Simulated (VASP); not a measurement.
# Rb2InAgF6 (Fm-3m) in VASP: single point with PBEsol

Aim: the single point of Rb2InAgF6 with PBEsol.

Program: VASP 6.6.1. These are calculated values, not measurements. Logs are shortened: lines on timing, memory, paths and dates and some standing lists are left out, and cuts for length are marked.

## 1. The cell of the first run

It takes space group Fm-3m (No. 225, cubic). Conventional cell: a = 9.107 Å, b = 9.107 Å, c = 9.107 Å, α = 90.00°, β = 90.00°, γ = 90.00°. Rb (site symmetry -43m) has 12 F at 3.22 Å and 4 In at 3.94 Å and 4 Ag at 3.94 Å within 4.2 Å. In (site symmetry m-3m) has 6 F at 2.11 Å within 2.8 Å. Ag (site symmetry m-3m) has 6 F at 2.44 Å within 3.2 Å. F (site symmetry 4mm) has 1 In at 2.11 Å and 1 Ag at 2.44 Å within 2.8 Å.

## 2. Single point, PBEsol

Input file INCAR:

```
  PREC = Accurate
  ENCUT = 520
  EDIFF = 1E-7
  ISMEAR = 0
  SIGMA = 0.025
  LREAL = False
  LASPH = True
  NELM = 80
  ALGO = Normal
  ISIF = 2
  LWAVE = False
  LCHARG = False
  GGA = PS
  NBANDS = 53
```

Input file KPOINTS:

```
Automatic mesh
0
Gamma
  3 3 3
```

Input file POSCAR:

```
Rb2InAgF6
1.0
    0.0000000000      4.5535100000      4.5535100000
    4.5535100000      0.0000000000      4.5535100000
    4.5535100000      4.5535100000      0.0000000000
Rb In Ag F
2 1 1 6
Direct
    0.2500000000      0.2500000000      0.2500000000
    0.7500000000      0.7500000000      0.7500000000
    0.0000000000      0.0000000000      0.0000000000
    0.5000000000      0.5000000000      0.5000000000
    0.2316290000      0.2316290000      0.7683710000
    0.2316290000      0.7683710000      0.7683710000
    0.7683710000      0.7683710000      0.2316290000
    0.2316290000      0.7683710000      0.2316290000
    0.7683710000      0.2316290000      0.7683710000
    0.7683710000      0.2316290000      0.2316290000
```

Potentials or basis: VASP PAW PBE potentials, release 64 (Rb_sv, In_d, Ag, F).

On the command line:

```
cat potpaw_PBE.64/Rb_sv/POTCAR potpaw_PBE.64/In_d/POTCAR potpaw_PBE.64/Ag/POTCAR potpaw_PBE.64/F/POTCAR > POTCAR
mpirun -np 1 vasp_std > vasp.out
```

OUTCAR:

```text
PREC = Accurate
   ENCUT = 520
   EDIFF = 1E-7
   ISMEAR = 0
   LREAL = False
   LASPH = True
   NELM = 80
   ISIF = 2
   GGA = PS

 ion  position               nearest neighbor table
   1  0.250  0.250  0.250-   7 3.22   9 3.22  10 3.22   6 3.22   7 3.22   8 3.22   5 3.22   6 3.22
                             9 3.22   5 3.22   8 3.22  10 3.22   4 3.94   3 3.94   3 3.94   3 3.94
   2  0.750  0.750  0.750-   6 3.22   7 3.22   9 3.22   7 3.22   8 3.22  10 3.22   5 3.22   9 3.22
                            10 3.22   5 3.22   6 3.22   8 3.22   3 3.94   4 3.94   4 3.94   4 3.94
   3  0.000  0.000  0.000-   5 2.11   6 2.11   7 2.11   8 2.11   9 2.11  10 2.11   1 3.94   2 3.94
                             2 3.94   2 3.94   2 3.94   1 3.94   1 3.94   1 3.94
   4  0.500  0.500  0.500-   5 2.44   6 2.44   7 2.44   8 2.44   9 2.44  10 2.44   1 3.94   2 3.94
                             1 3.94   1 3.94   1 3.94   2 3.94   2 3.94   2 3.94
   5  0.232  0.232  0.768-   3 2.11   4 2.44   1 3.22   2 3.22   2 3.22   1 3.22
   6  0.232  0.768  0.768-   3 2.11   4 2.44   2 3.22   2 3.22   1 3.22   1 3.22
   7  0.768  0.768  0.232-   3 2.11   4 2.44   2 3.22   2 3.22   1 3.22   1 3.22
   8  0.232  0.768  0.232-   3 2.11   4 2.44   1 3.22   2 3.22   2 3.22   1 3.22
   9  0.768  0.232  0.768-   3 2.11   4 2.44   2 3.22   2 3.22   1 3.22   1 3.22
  10  0.768  0.232  0.232-   3 2.11   4 2.44   1 3.22   2 3.22   2 3.22   1 3.22

  LATTYP: Found a face centered cubic cell.
 ALAT       =     9.1070200000

  Lattice vectors:

 A1 = (   0.0000000000,   4.5535100000,   4.5535100000)
 A2 = (   4.5535100000,   0.0000000000,   4.5535100000)
 A3 = (   4.5535100000,   4.5535100000,   0.0000000000)

Analysis of symmetry for initial positions (statically):
=====================================================================
 Subroutine PRICEL returns:
 Original cell was already a primitive cell.

 Routine SETGRP: Setting up the symmetry group for a
 face centered cubic supercell.

 Subroutine GETGRP returns: Found 48 space group operations
 (whereof 48 operations were pure point group operations)
 out of a pool of 48 trial point group operations.

The static configuration has the point symmetry O_h .

Analysis of symmetry for dynamics (positions and initial velocities):
=====================================================================
 Subroutine PRICEL returns:
 Original cell was already a primitive cell.

 Routine SETGRP: Setting up the symmetry group for a
 face centered cubic supercell.

 Subroutine GETGRP returns: Found 48 space group operations
 (whereof 48 operations were pure point group operations)
 out of a pool of 48 trial point group operations.

The dynamic configuration has the point symmetry O_h .

 Subroutine INISYM returns: Found 48 space group operations
 (whereof 48 operations are pure point group operations),
 and found     1 'primitive' translations

----------------------------------------------------------------------------------------

                                     Primitive cell

  volume of cell :     188.8291

  direct lattice vectors                    reciprocal lattice vectors
     0.000000000  4.553510000  4.553510000    -0.109805403  0.109805403  0.109805403
     4.553510000  0.000000000  4.553510000     0.109805403 -0.109805403  0.109805403
     4.553510000  4.553510000  0.000000000     0.109805403  0.109805403 -0.109805403

  length of vectors
     6.439635598  6.439635598  6.439635598     0.190188537  0.190188537  0.190188537

  position of ions in fractional coordinates (direct lattice)
     0.250000000  0.250000000  0.250000000
     0.750000000  0.750000000  0.750000000
     0.000000000  0.000000000  0.000000000
     0.500000000  0.500000000  0.500000000
     0.231629000  0.231629000  0.768371000
     0.231629000  0.768371000  0.768371000
     0.768371000  0.768371000  0.231629000
     0.231629000  0.768371000  0.231629000
     0.768371000  0.231629000  0.768371000
     0.768371000  0.231629000  0.231629000

  ion indices of the primitive-cell ions
   primitive index   ion index
                 1           1
                 2           2
                 3           3
                 4           4
                 5           5
                 6           6
                 7           7
                 8           8
                 9           9
                10          10

----------------------------------------------------------------------------------------

 KPOINTS: Automatic mesh

Automatic generation of k-mesh.
 Grid dimensions read from file:
 generate k-points for:    3    3    3

 Generating k-lattice:

  Cartesian coordinates                     Fractional coordinates (reciprocal lattice)
    -0.036601801  0.036601801  0.036601801     0.333333333  0.000000000  0.000000000
     0.036601801 -0.036601801  0.036601801     0.000000000  0.333333333  0.000000000
     0.036601801  0.036601801 -0.036601801     0.000000000  0.000000000  0.333333333

  Length of vectors
     0.063396179  0.063396179  0.063396179

  Shift w.r.t. Gamma in fractional coordinates (k-lattice)
     0.000000000  0.000000000  0.000000000

 Subroutine IBZKPT returns following result:
 ===========================================

 Found      4 irreducible k-points:

 Following reciprocal coordinates:
            Coordinates               Weight
  0.000000  0.000000  0.000000      1.000000
  0.333333  0.000000  0.000000      8.000000
  0.333333  0.333333  0.000000      6.000000
 -0.333333  0.333333  0.000000     12.000000
   k-points           NKPTS =      4   k-points in BZ     NKDIM =      4   number of bands    NBANDS=     53
   number of dos      NEDOS =    301   number of ions     NIONS =     10
   total plane-waves  NPLWV = 110592
   dimension x,y,z NGX =    48 NGY =   48 NGZ =   48
   dimension x,y,z NGXF=    96 NGYF=   96 NGZF=   96
   ions per type =               2   1   1   6
   NGX,Y,Z   is equivalent  to a cutoff of  12.39, 12.39, 12.39 a.u.
   NGXF,Y,Z  is equivalent  to a cutoff of  24.78, 24.78, 24.78 a.u.
 SYSTEM =  unknown system
   PREC   = accura    normal or accurate (medium, high low for compatibility)
   ISTART =      0    job   : 0-new  1-cont  2-samecut
   ICHARG =      2    charge: 1-file 2-atom 10-const
   ISPIN  =      1    spin polarized calculation?
   LNONCOLLINEAR =      F non collinear calculations
   LSORBIT =      F    spin-orbit coupling
   LASPH  =      T    aspherical Exc in radial PAW
   ENCUT  =  520.0 eV  38.22 Ry    6.18 a.u.  11.97 11.97 11.97*2*pi/ulx,y,z
   NELM   =     80;   NELMIN=  2; NELMDL= -5     # of ELM steps
   EDIFF  = 0.1E-06   stopping-criterion for ELM
   LREAL  =      F    real-space projection
   EDIFFG = 0.1E-05   stopping-criterion for IOM
   NSW    =      0    number of steps for IOM
   IBRION =     -1    ionic relax: 0-MD 1-quasi-New 2-CG
   NFREE  =      0    steps in history (QN), initial steepest desc. (CG)
   ISIF   =      2    stress and relaxation
   ISYM   =      2    0-nonsym 1-usesym 2-fastsym
   POTIM  = 0.5000    time-step for ionic-motion
   TEBEG  =    0.0;   TEEND  =   0.0 temperature during run
   PSTRESS=    0.0 pullay stress
   NELECT =      84.0000    total number of electrons
   NUPDOWN=      -1.0000    fix difference up-down
   EMIN   =  10.00;   EMAX   =-10.00  energy-range for DOS
   EFERMI =   0.00;   METHOD = LEGACY
   ISMEAR =     0;   SIGMA  =   0.03  broadening in eV -4-tet -1-fermi 0-gaus
   EFERMI_NEDOS =   21; number of points for ismear=-14 and -15
   IALGO  =     38    algorithm
   IMIX   =      4    mixing-type and parameters
     AMIX     =   0.40;   BMIX     =  1.00
     AMIX_MAG =   1.60;   BMIX_MAG =  1.00
  volume/ion in A,a.u.               =      18.88       127.43
  Fermi-wavevector in a.u.,A,eV,Ry     =   1.249717  2.361622 21.249474  1.561792
  Thomas-Fermi vector in A             =   2.383745
   LORBIT       =      0    0 simple, 1 ext, 2 COOP (PROOUT), +10 PAW based schemes
   GGA     = PS    functional components
   LHFCALC =     F    Hartree Fock is set to
   AEXX    =    0.0000 exact exchange contribution
   IVDW    =     0    specifies the selected vdW correction
   LEPSILON=     F    determine dielectric tensor
   LRPA    =     F    only Hartree local field effects (RPA)
 non-spin polarized calculation
 Gauss-broadening in eV      SIGMA  =   0.03
  energy-cutoff  :      520.00
  volume of cell :      188.83
 maximum number of plane-waves:      5118
   NGX = 23   NGY = 23   NGZ = 23

 number of electron      83.9999995 magnetization

 Free energy of the ion-electron system (eV)
  ---------------------------------------------------
  ext. energy  EPLUGINS =         0.00000000
  ---------------------------------------------------
  free energy    TOTEN  =       -43.28440362 eV

  energy without entropy =      -43.28440362  energy(sigma->0) =      -43.28440362

 E-fermi :   0.4820     XC(G=0):  -8.9316

 val. band max:        0.3535016306   @ k =   0.3333   0.3333   0.0000
 cond. band min:       2.0395864475   @ k =   0.0000   0.0000   0.0000
 fundamental gap:      1.6860848170
 Fermi energy:         0.4819759253

 k-point     1 :       0.0000    0.0000    0.0000
  band No.  band energies     occupation
      1     -24.7293      2.00000
      2     -24.7023      2.00000
      3     -21.5025      2.00000
      4     -21.2543      2.00000
      5     -21.2543      2.00000
      6     -21.2111      2.00000
[... 45 lines left out ...]
     52       9.7157      0.00000
     53       9.7163      0.00000

 k-point     2 :       0.3333    0.0000    0.0000
  band No.  band energies     occupation
      1     -24.7207      2.00000
      2     -24.7072      2.00000
      3     -21.4830      2.00000
      4     -21.2615      2.00000
      5     -21.2615      2.00000
      6     -21.2436      2.00000
[... 45 lines left out ...]
     52       9.2692      0.00000
     53       9.4041      0.00000

 k-point     3 :       0.3333    0.3333    0.0000
  band No.  band energies     occupation
      1     -24.7200      2.00000
      2     -24.7067      2.00000
      3     -21.4826      2.00000
      4     -21.2861      2.00000
      5     -21.2531      2.00000
      6     -21.2139      2.00000
[... 45 lines left out ...]
     52       9.1027      0.00000
     53       9.2661      0.00000

 k-point     4 :      -0.3333    0.3333    0.0000
  band No.  band energies     occupation
      1     -24.7127      2.00000
      2     -24.7127      2.00000
      3     -21.4738      2.00000
      4     -21.2933      2.00000
      5     -21.2612      2.00000
      6     -21.2220      2.00000
[... 45 lines left out ...]
     52       9.3173      0.00000
     53       9.3207      0.00000

------------------------ aborting loop because EDIFF is reached ----------------------------------------

  FORCE on cell =-STRESS in cart. coord.  units (eV):
  Direction    XX          YY          ZZ          XY          YZ          ZX
  --------------------------------------------------------------------------------------
  -------------------------------------------------------------------------------------
  Total       -3.4953062     -3.4953062     -3.4953062     -0.0000000      0.0000000     -0.0000000
  in kB      -29.6569807    -29.6569807    -29.6569807     -0.0000000      0.0000000     -0.0000000
  external PRESSURE =     -29.6569807 kB  Pullay stress =       0.0000000 kB

 VOLUME and BASIS-vectors are now :
 -----------------------------------------------------------------------------
  energy-cutoff  :      520.00
  volume of cell :      188.83
      direct lattice vectors                 reciprocal lattice vectors
     0.000000000  4.553510000  4.553510000    -0.109805403  0.109805403  0.109805403
     4.553510000  0.000000000  4.553510000     0.109805403 -0.109805403  0.109805403
     4.553510000  4.553510000  0.000000000     0.109805403  0.109805403 -0.109805403

 POSITION                                       TOTAL-FORCE (eV/Angst)
 -----------------------------------------------------------------------------------
      2.27676      2.27676      2.27676         0.000000      0.000000      0.000000
      6.83027      6.83027      6.83027         0.000000      0.000000      0.000000
      0.00000      0.00000      0.00000         0.000000      0.000000      0.000000
      4.55351      4.55351      4.55351         0.000000      0.000000      0.000000
      4.55351      4.55351      2.10945         0.000000      0.000000     -0.076103
      6.99757      4.55351      4.55351         0.076103      0.000000      0.000000
      4.55351      4.55351      6.99757         0.000000      0.000000      0.076103
      4.55351      2.10945      4.55351         0.000000     -0.076103      0.000000
      4.55351      6.99757      4.55351         0.000000      0.076103      0.000000
      2.10945      4.55351      4.55351        -0.076103      0.000000      0.000000
 -----------------------------------------------------------------------------------
    total drift:                                0.000000     -0.000000     -0.000000

  FREE ENERGIE OF THE ION-ELECTRON SYSTEM (eV)
  ---------------------------------------------------
  free  energy   TOTEN  =       -43.2844036192 eV

  energy  without entropy=      -43.2844036192  energy(sigma->0) =      -43.28440362
```

It used 230 s of CPU time on 1 thread of AMD EPYC 7R13 Processor (Zen 3) (shared host).

Results:

| Quantity | Value |
| --- | --- |
| Free energy | -43.2844 eV |
| Pressure | -3.0 GPa |
| Largest force | 0.076 eV/Å |
| Band gap on the k mesh | 1.69 eV, indirect (the least direct gap lies 1.3 meV higher) |

Forces on the atoms (eV/Å):
```
Rb   0.000  0.000  0.000
Rb   0.000  0.000  0.000
In   0.000  0.000  0.000
Ag   0.000  0.000  0.000
F    0.000  0.000 -0.076
F    0.076  0.000  0.000
F    0.000  0.000  0.076
F    0.000 -0.076  0.000
F    0.000  0.076  0.000
F   -0.076  0.000  0.000
```

Caveat: the PAW data sets were made with another functional, which shifts forces and pressure a little; spin-orbit coupling is left out, which moves the levels of the heavy elements. A hybrid or GW would open this gap; PBEsol tends to underestimate it.
